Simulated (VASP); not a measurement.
# Ti2CS (P6_3/mmc) in VASP: further runs

Ti2CS is run at these levels: PBEsol; tasks: single point, relaxation of cell and atoms.

All numbers are computed with VASP 6.6.1; they aren't measurements. Logs are shortened: lines on timing, memory, paths and dates and some standing lists are left out, and cuts for length are marked.

## Step 1: The cell of the first run

Symmetry: P6_3/mmc, No. 194, hexagonal system. The conventional cell has a = 3.166 Å, b = 3.166 Å, c = 11.144 Å, α = 90.00°, β = 90.00°, γ = 120.00°. Within 2.9 Å of Ti (site symmetry 3m) lie 3 C at 2.14 Å and 3 S at 2.48 Å and 3 Ti at 2.88 Å. Within 2.8 Å of C (site symmetry -3m) lie 6 Ti at 2.14 Å. Within 3.4 Å of S (site symmetry -6m2) lie 6 Ti at 2.48 Å and 6 S at 3.17 Å and 6 C at 3.33 Å.

## Step 2: Single point, PBEsol

File INCAR:

```
SYSTEM = Ti2CS
  PREC = Accurate
  ENCUT = 520
  EDIFF = 1E-7
  ISMEAR = 0
  SIGMA = 0.1
  LREAL = .FALSE.
  LASPH = .TRUE.
  NELM = 80
  ALGO = Normal
  ISIF = 2
  LWAVE = .FALSE.
  LCHARG = .FALSE.
  GGA = PS
  NBANDS = 44
```

File KPOINTS:

```
Automatic mesh
0
G
  12 12 4
  0 0 0
```

File POSCAR:

```
Ti2CS
1.0
    3.1657722699      0.0000000000      0.0000000000
   -1.5828861350      2.7416392084      0.0000000000
    0.0000000000      0.0000000000     11.1440985903
Ti C S
4 2 2
Direct
    0.3333333333      0.6666666667      0.0997329083
    0.6666666667      0.3333333333      0.5997329083
    0.3333333333      0.6666666667      0.4002670917
    0.6666666667      0.3333333333      0.9002670917
    0.0000000000      0.0000000000      0.0000000000
    0.0000000000      0.0000000000      0.5000000000
    0.6666666667      0.3333333333      0.2500000000
    0.3333333333      0.6666666667      0.7500000000
```

Potentials or basis: VASP PAW PBE potentials, release 64 (Ti_sv, C, S).

Command:

```sh
$ cat potpaw_PBE.64/Ti_sv/POTCAR potpaw_PBE.64/C/POTCAR potpaw_PBE.64/S/POTCAR > POTCAR
$ mpirun -np 1 vasp_std > vasp.out
```

OUTCAR:

```text
SYSTEM = Ti2CS
   PREC = Accurate
   ENCUT = 520
   EDIFF = 1E-7
   ISMEAR = 0
   LREAL = .FALSE.
   LASPH = .TRUE.
   NELM = 80
   ISIF = 2
   GGA = PS

 ion  position               nearest neighbor table
   1  0.333  0.667  0.100-   5 2.14   5 2.14   5 2.14   7 2.48   7 2.48   7 2.48   4 2.88   4 2.88
                             4 2.88
   2  0.667  0.333  0.600-   6 2.14   6 2.14   6 2.14   8 2.48   8 2.48   8 2.48   3 2.88   3 2.88
                             3 2.88
   3  0.333  0.667  0.400-   6 2.14   6 2.14   6 2.14   7 2.48   7 2.48   7 2.48   2 2.88   2 2.88
                             2 2.88
   4  0.667  0.333  0.900-   5 2.14   5 2.14   5 2.14   8 2.48   8 2.48   8 2.48   1 2.88   1 2.88
                             1 2.88
   5  0.000  0.000  0.000-   1 2.14   4 2.14   4 2.14   1 2.14   4 2.14   1 2.14
   6  0.000  0.000  0.500-   2 2.14   3 2.14   2 2.14   3 2.14   2 2.14   3 2.14
   7  0.667  0.333  0.250-   1 2.48   3 2.48   1 2.48   3 2.48   1 2.48   3 2.48
   8  0.333  0.667  0.750-   2 2.48   4 2.48   2 2.48   4 2.48   2 2.48   4 2.48

  LATTYP: Found a hexagonal cell.
 ALAT       =     3.1657722699
 C/A-ratio  =     3.5201832729

  Lattice vectors:

 A1 = (   3.1657722699,   0.0000000000,   0.0000000000)
 A2 = (  -1.5828861350,   2.7416392084,   0.0000000000)
 A3 = (   0.0000000000,   0.0000000000,  11.1440985903)

Analysis of symmetry for initial positions (statically):
=====================================================================
 Subroutine PRICEL returns:
 Original cell was already a primitive cell.

 Routine SETGRP: Setting up the symmetry group for a
 hexagonal supercell.

 Subroutine GETGRP returns: Found 24 space group operations
 (whereof 12 operations were pure point group operations)
 out of a pool of 24 trial point group operations.

The static configuration has the point symmetry D_3d.
 The point group associated with its full space group is D_6h.

Analysis of symmetry for dynamics (positions and initial velocities):
=====================================================================
 Subroutine PRICEL returns:
 Original cell was already a primitive cell.

 Routine SETGRP: Setting up the symmetry group for a
 hexagonal supercell.

 Subroutine GETGRP returns: Found 24 space group operations
 (whereof 12 operations were pure point group operations)
 out of a pool of 24 trial point group operations.

The dynamic configuration has the point symmetry D_3d.
 The point group associated with its full space group is D_6h.

 Subroutine INISYM returns: Found 24 space group operations
 (whereof 12 operations are pure point group operations),
 and found     1 'primitive' translations

----------------------------------------------------------------------------------------

                                     Primitive cell

  volume of cell :      96.7241

  direct lattice vectors                    reciprocal lattice vectors
     3.165772270  0.000000000  0.000000000     0.315878691  0.182372647  0.000000000
    -1.582886135  2.741639208  0.000000000     0.000000000  0.364745294  0.000000000
     0.000000000  0.000000000 11.144098590     0.000000000  0.000000000  0.089733592

  length of vectors
     3.165772270  3.165772270 11.144098590     0.364745294  0.364745294  0.089733592

  position of ions in fractional coordinates (direct lattice)
     0.333333333  0.666666667  0.099732908
     0.666666667  0.333333333  0.599732908
     0.333333333  0.666666667  0.400267092
     0.666666667  0.333333333  0.900267092
     0.000000000  0.000000000  0.000000000
     0.000000000  0.000000000  0.500000000
     0.666666667  0.333333333  0.250000000
     0.333333333  0.666666667  0.750000000

  ion indices of the primitive-cell ions
   primitive index   ion index
                 1           1
                 2           2
                 3           3
                 4           4
                 5           5
                 6           6
                 7           7
                 8           8

----------------------------------------------------------------------------------------

 KPOINTS: Automatic mesh

Automatic generation of k-mesh.
 Grid dimensions read from file:
 generate k-points for:   12   12    4

 Generating k-lattice:

  Cartesian coordinates                     Fractional coordinates (reciprocal lattice)
     0.026323224  0.015197721  0.000000000     0.083333333  0.000000000  0.000000000
     0.000000000  0.030395441  0.000000000     0.000000000  0.083333333  0.000000000
     0.000000000  0.000000000  0.022433398     0.000000000  0.000000000  0.250000000

  Length of vectors
     0.030395441  0.030395441  0.022433398

  Shift w.r.t. Gamma in fractional coordinates (k-lattice)
     0.000000000  0.000000000  0.000000000

 Subroutine IBZKPT returns following result:
 ===========================================

 Found     57 irreducible k-points:

 Following reciprocal coordinates:
            Coordinates               Weight
  0.000000  0.000000  0.000000      1.000000
  0.083333 -0.000000  0.000000      6.000000
  0.166667 -0.000000  0.000000      6.000000
  0.250000 -0.000000  0.000000      6.000000
  0.333333 -0.000000  0.000000      6.000000
  0.416667  0.000000  0.000000      6.000000
[... 16 lines left out ...]
  0.250000 -0.000000  0.250000     12.000000
  0.333333 -0.000000  0.250000     12.000000
 [... further k-points ...]
   k-points           NKPTS =     57   k-points in BZ     NKDIM =     57   number of bands    NBANDS=     44
   number of dos      NEDOS =    301   number of ions     NIONS =      8
   total plane-waves  NPLWV =  48384
   dimension x,y,z NGX =    24 NGY =   24 NGZ =   84
   dimension x,y,z NGXF=    48 NGYF=   48 NGZF=  168
   ions per type =               4   2   2
   NGX,Y,Z   is equivalent  to a cutoff of  12.60, 12.60, 12.53 a.u.
   NGXF,Y,Z  is equivalent  to a cutoff of  25.21, 25.21, 25.06 a.u.
 SYSTEM =  Ti2CS
   PREC   = accura    normal or accurate (medium, high low for compatibility)
   ISTART =      0    job   : 0-new  1-cont  2-samecut
   ICHARG =      2    charge: 1-file 2-atom 10-const
   ISPIN  =      1    spin polarized calculation?
   LNONCOLLINEAR =      F non collinear calculations
   LSORBIT =      F    spin-orbit coupling
   LASPH  =      T    aspherical Exc in radial PAW
   ENCUT  =  520.0 eV  38.22 Ry    6.18 a.u.   5.89  5.89 20.72*2*pi/ulx,y,z
   NELM   =     80;   NELMIN=  2; NELMDL= -5     # of ELM steps
   EDIFF  = 0.1E-06   stopping-criterion for ELM
   LREAL  =      F    real-space projection
   EDIFFG = 0.1E-05   stopping-criterion for IOM
   NSW    =      0    number of steps for IOM
   IBRION =     -1    ionic relax: 0-MD 1-quasi-New 2-CG
   NFREE  =      0    steps in history (QN), initial steepest desc. (CG)
   ISIF   =      2    stress and relaxation
   ISYM   =      2    0-nonsym 1-usesym 2-fastsym
   POTIM  = 0.5000    time-step for ionic-motion
   TEBEG  =    0.0;   TEEND  =   0.0 temperature during run
   PSTRESS=    0.0 pullay stress
   NELECT =      68.0000    total number of electrons
   NUPDOWN=      -1.0000    fix difference up-down
   EMIN   =  10.00;   EMAX   =-10.00  energy-range for DOS
   EFERMI =   0.00;   METHOD = LEGACY
   ISMEAR =     0;   SIGMA  =   0.10  broadening in eV -4-tet -1-fermi 0-gaus
   EFERMI_NEDOS =   21; number of points for ismear=-14 and -15
   IALGO  =     38    algorithm
   IMIX   =      4    mixing-type and parameters
     AMIX     =   0.40;   BMIX     =  1.00
     AMIX_MAG =   1.60;   BMIX_MAG =  1.00
  volume/ion in A,a.u.               =      12.09        81.59
  Fermi-wavevector in a.u.,A,eV,Ry     =   1.455681  2.750838 28.830836  2.119007
  Thomas-Fermi vector in A             =   2.572687
   LORBIT       =      0    0 simple, 1 ext, 2 COOP (PROOUT), +10 PAW based schemes
   GGA     = PS    functional components
   LHFCALC =     F    Hartree Fock is set to
   AEXX    =    0.0000 exact exchange contribution
   IVDW    =     0    specifies the selected vdW correction
   LEPSILON=     F    determine dielectric tensor
   LRPA    =     F    only Hartree local field effects (RPA)
 non-spin polarized calculation
 Gauss-broadening in eV      SIGMA  =   0.10
  energy-cutoff  :      520.00
  volume of cell :       96.72
 maximum number of plane-waves:      2630
 NGX is ok and might be reduce to    24
   NGX = 11   NGY = 11   NGZ = 41

 number of electron      68.0000018 magnetization

 Free energy of the ion-electron system (eV)
  ---------------------------------------------------
  ext. energy  EPLUGINS =         0.00000000
  ---------------------------------------------------
  free energy    TOTEN  =       -72.46400232 eV

  energy without entropy =      -72.45277661  energy(sigma->0) =      -72.45838946

 E-fermi :  10.2325     XC(G=0): -12.4484

 val. band max:       10.2222886859   @ k =   0.3333   0.2500   0.0000
 cond. band min:      10.2438066026   @ k =   0.2500   0.2500   0.2500
 fundamental gap:      0.0215179168
 Fermi energy:        10.2324855181

 k-point     1 :       0.0000    0.0000    0.0000
  band No.  band energies     occupation
      1     -46.6483      2.00000
      2     -46.6435      2.00000
      3     -46.5727      2.00000
      4     -46.5678      2.00000
      5     -23.3017      2.00000
      6     -23.2288      2.00000
[... 36 lines left out ...]
     43      12.3547      0.00000
     44      12.4224      0.00000

 k-point     2 :       0.0833   -0.0000    0.0000
  band No.  band energies     occupation
      1     -46.6449      2.00000
      2     -46.6401      2.00000
      3     -46.5716      2.00000
      4     -46.5667      2.00000
      5     -23.2943      2.00000
      6     -23.2232      2.00000
[... 36 lines left out ...]
     43      12.3936      0.00000
     44      12.4142      0.00000

 k-point     3 :       0.1667   -0.0000    0.0000
  band No.  band energies     occupation
      1     -46.6354      2.00000
      2     -46.6307      2.00000
      3     -46.5686      2.00000
      4     -46.5639      2.00000
      5     -23.2745      2.00000
      6     -23.2090      2.00000
[... 976 lines left out ...]
     43      12.3264      0.00000
     44      12.7055      0.00000

 k-point    24 :       0.3333   -0.0000    0.2500
  band No.  band energies     occupation
      1     -46.6062      2.00000
      2     -46.6031      2.00000
      3     -46.5624      2.00000
      4     -46.5593      2.00000
      5     -23.2306      2.00000
      6     -23.2028      2.00000
[... 36 lines left out ...]
     43      12.5121      0.00000
     44      12.8893      0.00000

 [... further k-points ...]

------------------------ aborting loop because EDIFF is reached ----------------------------------------

  FORCE on cell =-STRESS in cart. coord.  units (eV):
  Direction    XX          YY          ZZ          XY          YZ          ZX
  --------------------------------------------------------------------------------------
  -------------------------------------------------------------------------------------
  Total        0.0987491      0.0987491      0.1129971     -0.0000000      0.0000000     -0.0000000
  in kB        1.6357198      1.6357198      1.8717292     -0.0000000      0.0000000     -0.0000000
  external PRESSURE =       1.7143896 kB  Pullay stress =       0.0000000 kB

 VOLUME and BASIS-vectors are now :
 -----------------------------------------------------------------------------
  energy-cutoff  :      520.00
  volume of cell :       96.72
      direct lattice vectors                 reciprocal lattice vectors
     3.165772270  0.000000000  0.000000000     0.315878691  0.182372647  0.000000000
    -1.582886135  2.741639208  0.000000000     0.000000000  0.364745294  0.000000000
     0.000000000  0.000000000 11.144098590     0.000000000  0.000000000  0.089733592

 POSITION                                       TOTAL-FORCE (eV/Angst)
 -----------------------------------------------------------------------------------
     -0.00000      1.82776      1.11143        -0.000000     -0.000000     -0.000907
      1.58289      0.91388      6.68348        -0.000000      0.000000     -0.000907
     -0.00000      1.82776      4.46062         0.000000      0.000000      0.000907
      1.58289      0.91388     10.03267         0.000000      0.000000      0.000907
      0.00000      0.00000      0.00000        -0.000000     -0.000000      0.000000
      0.00000      0.00000      5.57205        -0.000000     -0.000000      0.000000
      1.58289      0.91388      2.78602        -0.000000     -0.000000     -0.000000
     -0.00000      1.82776      8.35807        -0.000000      0.000000     -0.000000
 -----------------------------------------------------------------------------------
    total drift:                                0.000000     -0.000000      0.000000

  FREE ENERGIE OF THE ION-ELECTRON SYSTEM (eV)
  ---------------------------------------------------
  free  energy   TOTEN  =       -72.4640023220 eV

  energy  without entropy=      -72.4527766077  energy(sigma->0) =      -72.45838946
```

It took 4.9 min on 1 thread of Intel Xeon Platinum 8259CL at 2.50GHz (Skylake/Cascade Lake), shared host; peak memory 0.33 GiB.

Results:

```yaml
Free_energy: -72.4640 eV
Pressure: 0.2 GPa
Band_gap_on_the_k_mesh: zero (bands 34 and 35 overlap by 0.87 eV)
```

Levels at points of the mesh, in eV from the Fermi level:
| k point | band 31 | band 32 | band 33 | band 34 | band 35 | band 36 | band 37 | band 38 |
| --- | --- | --- | --- | --- | --- | --- | --- | --- |
| (0.00, 0.00, 0.00) | -0.50 | -0.50 | -0.32 | -0.10 | -0.10 | 0.09 | 0.09 | 0.93 |
| (0.50, 0.00, 0.00) | -2.92 | -2.20 | -1.90 | -1.53 | 1.39 | 1.49 | 2.01 | 2.04 |
| (0.00, 0.00, 0.50) | -1.50 | -1.50 | 0.04 | 0.04 | 0.04 | 0.04 | 0.45 | 0.45 |
| (0.50, 0.00, 0.50) | -2.34 | -2.34 | -1.88 | -1.88 | 1.87 | 1.87 | 1.91 | 1.91 |

Caveat: the PAW data sets were made with another functional, which shifts forces and pressure a little.

[end of part 1 of 2]

The gap in the log of VASP goes by the Fermi energy; the results here count the filled bands.